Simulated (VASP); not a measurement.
# Zn2CuNi (P4/mmm) in VASP: single point with PBEsol

Aim: the single point of Zn2CuNi with PBEsol.

All numbers are computed with VASP 6.6.1; they aren't measurements. Logs are shortened: lines on timing, memory, paths and dates and some standing lists are left out, and cuts for length are marked.

## 1. The cell of the first run

Symmetry: P4/mmm, No. 123, tetragonal system. The conventional cell has a = 2.756 Å, b = 2.756 Å, c = 6.348 Å, α = 90.00°, β = 90.00°, γ = 90.00°. Zn (site symmetry 4mm) has 4 Ni at 2.48 Å and 4 Cu at 2.55 Å and 6 Zn at 2.76 to 3.28 Å within 3.3 Å. Cu (site symmetry 4/mmm) has 8 Zn at 2.55 Å and 4 Cu at 2.76 Å and 2 Ni at 3.17 Å within 3.4 Å. Within 3.3 Å of Ni (site symmetry 4/mmm) lie 8 Zn at 2.48 Å and 4 Ni at 2.76 Å and 2 Cu at 3.17 Å.

## 2. Single point, PBEsol

The input, INCAR:

```
SYSTEM = Zn2CuNi
PREC = Accurate ; ENCUT = 520
EDIFF = 1E-7 ; ISMEAR = 0
SIGMA = 0.05 ; LREAL = .False.
LASPH = .True. ; NELM = 100
ALGO = Fast ; ISIF = 2
LWAVE = .False. ; LCHARG = .False.
GGA = PS ; NBANDS = 30
```

The input, KPOINTS:

```
regular mesh
0
Gamma
  12 12 6
  0 0 0
```

The input, POSCAR:

```
Zn2CuNi
1.0
    2.7558756900      0.0000000000      0.0000000000
    0.0000000000      2.7558756900      0.0000000000
    0.0000000000      0.0000000000      6.3476231600
Zn Cu Ni
2 1 1
Direct
    0.5000000000      0.5000000000      0.2586432100
    0.5000000000      0.5000000000      0.7413567900
    0.0000000000      0.0000000000      0.0000000000
    0.0000000000      0.0000000000      0.5000000000
```

Potentials or basis: VASP PAW PBE potentials, release 64 (Zn, Cu, Ni).

Launch:

```console
> cat potpaw_PBE.64/Zn/POTCAR potpaw_PBE.64/Cu/POTCAR potpaw_PBE.64/Ni/POTCAR > POTCAR
> mpirun -np 1 vasp_std > vasp.out
```

OUTCAR:

```text
SYSTEM = Zn2CuNi
   PREC = Accurate
   ENCUT = 520
   EDIFF = 1E-7
   ISMEAR = 0
   LREAL = .False.
   LASPH = .True.
   NELM = 100
   ISIF = 2
   GGA = PS

 ion  position               nearest neighbor table
   1  0.500  0.500  0.259-   4 2.48   4 2.48   4 2.48   4 2.48   3 2.55   3 2.55   3 2.55   3 2.55

   2  0.500  0.500  0.741-   4 2.48   4 2.48   4 2.48   4 2.48   3 2.55   3 2.55   3 2.55   3 2.55

   3  0.000  0.000  0.000-   1 2.55   2 2.55   1 2.55   2 2.55   1 2.55   2 2.55   1 2.55   2 2.55

   4  0.000  0.000  0.500-   1 2.48   2 2.48   1 2.48   2 2.48   1 2.48   2 2.48   1 2.48   2 2.48

  LATTYP: Found a simple tetragonal cell.
 ALAT       =     2.7558756900
 C/A-ratio  =     2.3033053280

  Lattice vectors:

 A1 = (   2.7558756900,   0.0000000000,   0.0000000000)
 A2 = (   0.0000000000,   2.7558756900,   0.0000000000)
 A3 = (   0.0000000000,   0.0000000000,   6.3476231600)

Analysis of symmetry for initial positions (statically):
=====================================================================
 Subroutine PRICEL returns:
 Original cell was already a primitive cell.

 Routine SETGRP: Setting up the symmetry group for a
 simple tetragonal supercell.

 Subroutine GETGRP returns: Found 16 space group operations
 (whereof 16 operations were pure point group operations)
 out of a pool of 16 trial point group operations.

The static configuration has the point symmetry D_4h.

Analysis of symmetry for dynamics (positions and initial velocities):
=====================================================================
 Subroutine PRICEL returns:
 Original cell was already a primitive cell.

 Routine SETGRP: Setting up the symmetry group for a
 simple tetragonal supercell.

 Subroutine GETGRP returns: Found 16 space group operations
 (whereof 16 operations were pure point group operations)
 out of a pool of 16 trial point group operations.

The dynamic configuration has the point symmetry D_4h.

 Subroutine INISYM returns: Found 16 space group operations
 (whereof 16 operations are pure point group operations),
 and found     1 'primitive' translations

----------------------------------------------------------------------------------------

                                     Primitive cell

  volume of cell :      48.2093

  direct lattice vectors                    reciprocal lattice vectors
     2.755875690  0.000000000  0.000000000     0.362861069  0.000000000  0.000000000
[... 84 lines left out ...]
   ISPIN  =      1    spin polarized calculation?
   LNONCOLLINEAR =      F non collinear calculations
   LSORBIT =      F    spin-orbit coupling
   LASPH  =      T    aspherical Exc in radial PAW
   ENCUT  =  520.0 eV  38.22 Ry    6.18 a.u.   5.12  5.12 11.80*2*pi/ulx,y,z
   NELM   =    100;   NELMIN=  2; NELMDL= -5     # of ELM steps
   EDIFF  = 0.1E-06   stopping-criterion for ELM
   LREAL  =      F    real-space projection
   EDIFFG = 0.1E-05   stopping-criterion for IOM
   NSW    =      0    number of steps for IOM
   IBRION =     -1    ionic relax: 0-MD 1-quasi-New 2-CG
   NFREE  =      0    steps in history (QN), initial steepest desc. (CG)
   ISIF   =      2    stress and relaxation
   ISYM   =      2    0-nonsym 1-usesym 2-fastsym
   POTIM  = 0.5000    time-step for ionic-motion
   TEBEG  =    0.0;   TEEND  =   0.0 temperature during run
   PSTRESS=    0.0 pullay stress
   NELECT =      45.0000    total number of electrons
   NUPDOWN=      -1.0000    fix difference up-down
   EMIN   =  10.00;   EMAX   =-10.00  energy-range for DOS
   EFERMI =   0.00;   METHOD = LEGACY
   ISMEAR =     0;   SIGMA  =   0.05  broadening in eV -4-tet -1-fermi 0-gaus
   EFERMI_NEDOS =   21; number of points for ismear=-14 and -15
   IALGO  =     68    algorithm
   IMIX   =      4    mixing-type and parameters
     AMIX     =   0.40;   BMIX     =  1.00
     AMIX_MAG =   1.60;   BMIX_MAG =  1.00
  volume/ion in A,a.u.               =      12.05        81.33
  Fermi-wavevector in a.u.,A,eV,Ry     =   1.599935  3.023438 34.828064  2.559790
  Thomas-Fermi vector in A             =   2.697149
   LORBIT       =      0    0 simple, 1 ext, 2 COOP (PROOUT), +10 PAW based schemes
   GGA     = PS    functional components
   LHFCALC =     F    Hartree Fock is set to
   AEXX    =    0.0000 exact exchange contribution
   IVDW    =     0    specifies the selected vdW correction
   LEPSILON=     F    determine dielectric tensor
   LRPA    =     F    only Hartree local field effects (RPA)
 non-spin polarized calculation
 RMM-DIIS sequential band-by-band and
 Gauss-broadening in eV      SIGMA  =   0.05
  energy-cutoff  :      520.00
  volume of cell :       48.21
 maximum number of plane-waves:      1318
   NGX = 11   NGY = 11   NGZ = 23

 number of electron      44.9999949 magnetization

 Free energy of the ion-electron system (eV)
  ---------------------------------------------------
  ext. energy  EPLUGINS =         0.00000000
  ---------------------------------------------------
  free energy    TOTEN  =       -14.32664105 eV

  energy without entropy =      -14.32316409  energy(sigma->0) =      -14.32490257

 E-fermi :   5.9295     XC(G=0): -12.8910

 val. band max:        5.9189219839   @ k =   0.5000   0.0000   0.5000
 cond. band min:       5.9341336329   @ k =   0.1667   0.1667   0.3333
 fundamental gap:      0.0152116490
 Fermi energy:         5.9294904851

 k-point     1 :       0.0000    0.0000    0.0000
  band No.  band energies     occupation
      1      -4.5409      2.00000
      2      -2.2167      2.00000
      3      -1.9204      2.00000
      4      -1.8661      2.00000
      5      -1.7536      2.00000
      6      -1.1379      2.00000
[... 781 lines left out ...]
     29      13.5553      0.00000
     30      14.3865      0.00000

 [... further k-points ...]
[... 5 lines left out ...]
  --------------------------------------------------------------------------------------
  -------------------------------------------------------------------------------------
  Total       -0.3914414     -0.3914414     -0.1749510      0.0000000      0.0000000      0.0000000
  in kB      -13.0090921    -13.0090921     -5.8142902      0.0000000      0.0000000      0.0000000
  external PRESSURE =     -10.6108248 kB  Pullay stress =       0.0000000 kB

 VOLUME and BASIS-vectors are now :
 -----------------------------------------------------------------------------
  energy-cutoff  :      520.00
  volume of cell :       48.21
      direct lattice vectors                 reciprocal lattice vectors
     2.755875690  0.000000000  0.000000000     0.362861069  0.000000000  0.000000000
     0.000000000  2.755875690  0.000000000     0.000000000  0.362861069  0.000000000
     0.000000000  0.000000000  6.347623160     0.000000000  0.000000000  0.157539283

 POSITION                                       TOTAL-FORCE (eV/Angst)
 -----------------------------------------------------------------------------------
      1.37794      1.37794      1.64177        -0.000000      0.000000     -0.007032
      1.37794      1.37794      4.70585         0.000000      0.000000      0.007032
      0.00000      0.00000      0.00000         0.000000      0.000000      0.000000
      0.00000      0.00000      3.17381         0.000000      0.000000      0.000000
 -----------------------------------------------------------------------------------
    total drift:                               -0.000000      0.000000      0.000000

  FREE ENERGIE OF THE ION-ELECTRON SYSTEM (eV)
  ---------------------------------------------------
  free  energy   TOTEN  =       -14.3266410456 eV

  energy  without entropy=      -14.3231640949  energy(sigma->0) =      -14.32490257
```

OSZICAR:

```text
N       E                     dE             d eps       ncg     rms          rms(c)
DAV:   1     0.293911131775E+03    0.29391E+03   -0.21171E+04  7080   0.246E+03
DAV:   2     0.529343145691E+01   -0.28862E+03   -0.27591E+03  6720   0.406E+02
DAV:   3    -0.165538200841E+02   -0.21847E+02   -0.21360E+02  7412   0.136E+02
[... 11 lines left out ...]
RMM:  15    -0.143266402063E+02   -0.33790E-05   -0.55080E-05  9111   0.520E-02    0.991E-03
RMM:  16    -0.143266410445E+02   -0.83819E-06   -0.19476E-05  9356   0.255E-02    0.521E-03
RMM:  17    -0.143266413487E+02   -0.30416E-06   -0.31123E-06  8146   0.936E-03    0.487E-03
RMM:  18    -0.143266410679E+02    0.28080E-06   -0.12550E-06  6740   0.125E-02    0.105E-03
RMM:  19    -0.143266410456E+02    0.22311E-07   -0.34967E-07  5766   0.478E-03
   1 F= -.14326641E+02 E0= -.14324903E+02  d E =-.347695E-02
```

Wall time 5.1 min (1 thread of Intel Xeon 8259CL, shared host); peak memory 0.28 GiB.

What came out:

| Property | Result |
| --- | --- |
| Free energy | -14.3266 eV |
| Pressure | -1.1 GPa |
| Largest force | 0.007 eV/Å |
| Band gap on the k mesh | zero (an odd number of electrons rules out a gap without spin polarisation) |

Forces on the atoms (eV/Å):
```
Zn   0.000  0.000 -0.007
Zn   0.000  0.000  0.007
Cu   0.000  0.000  0.000
Ni   0.000  0.000  0.000
```

Caveat: the PAW data sets were made with another functional, which shifts forces and pressure a little. Spin polarisation is off, so any magnetic state and its effect on volume and gap are missing.
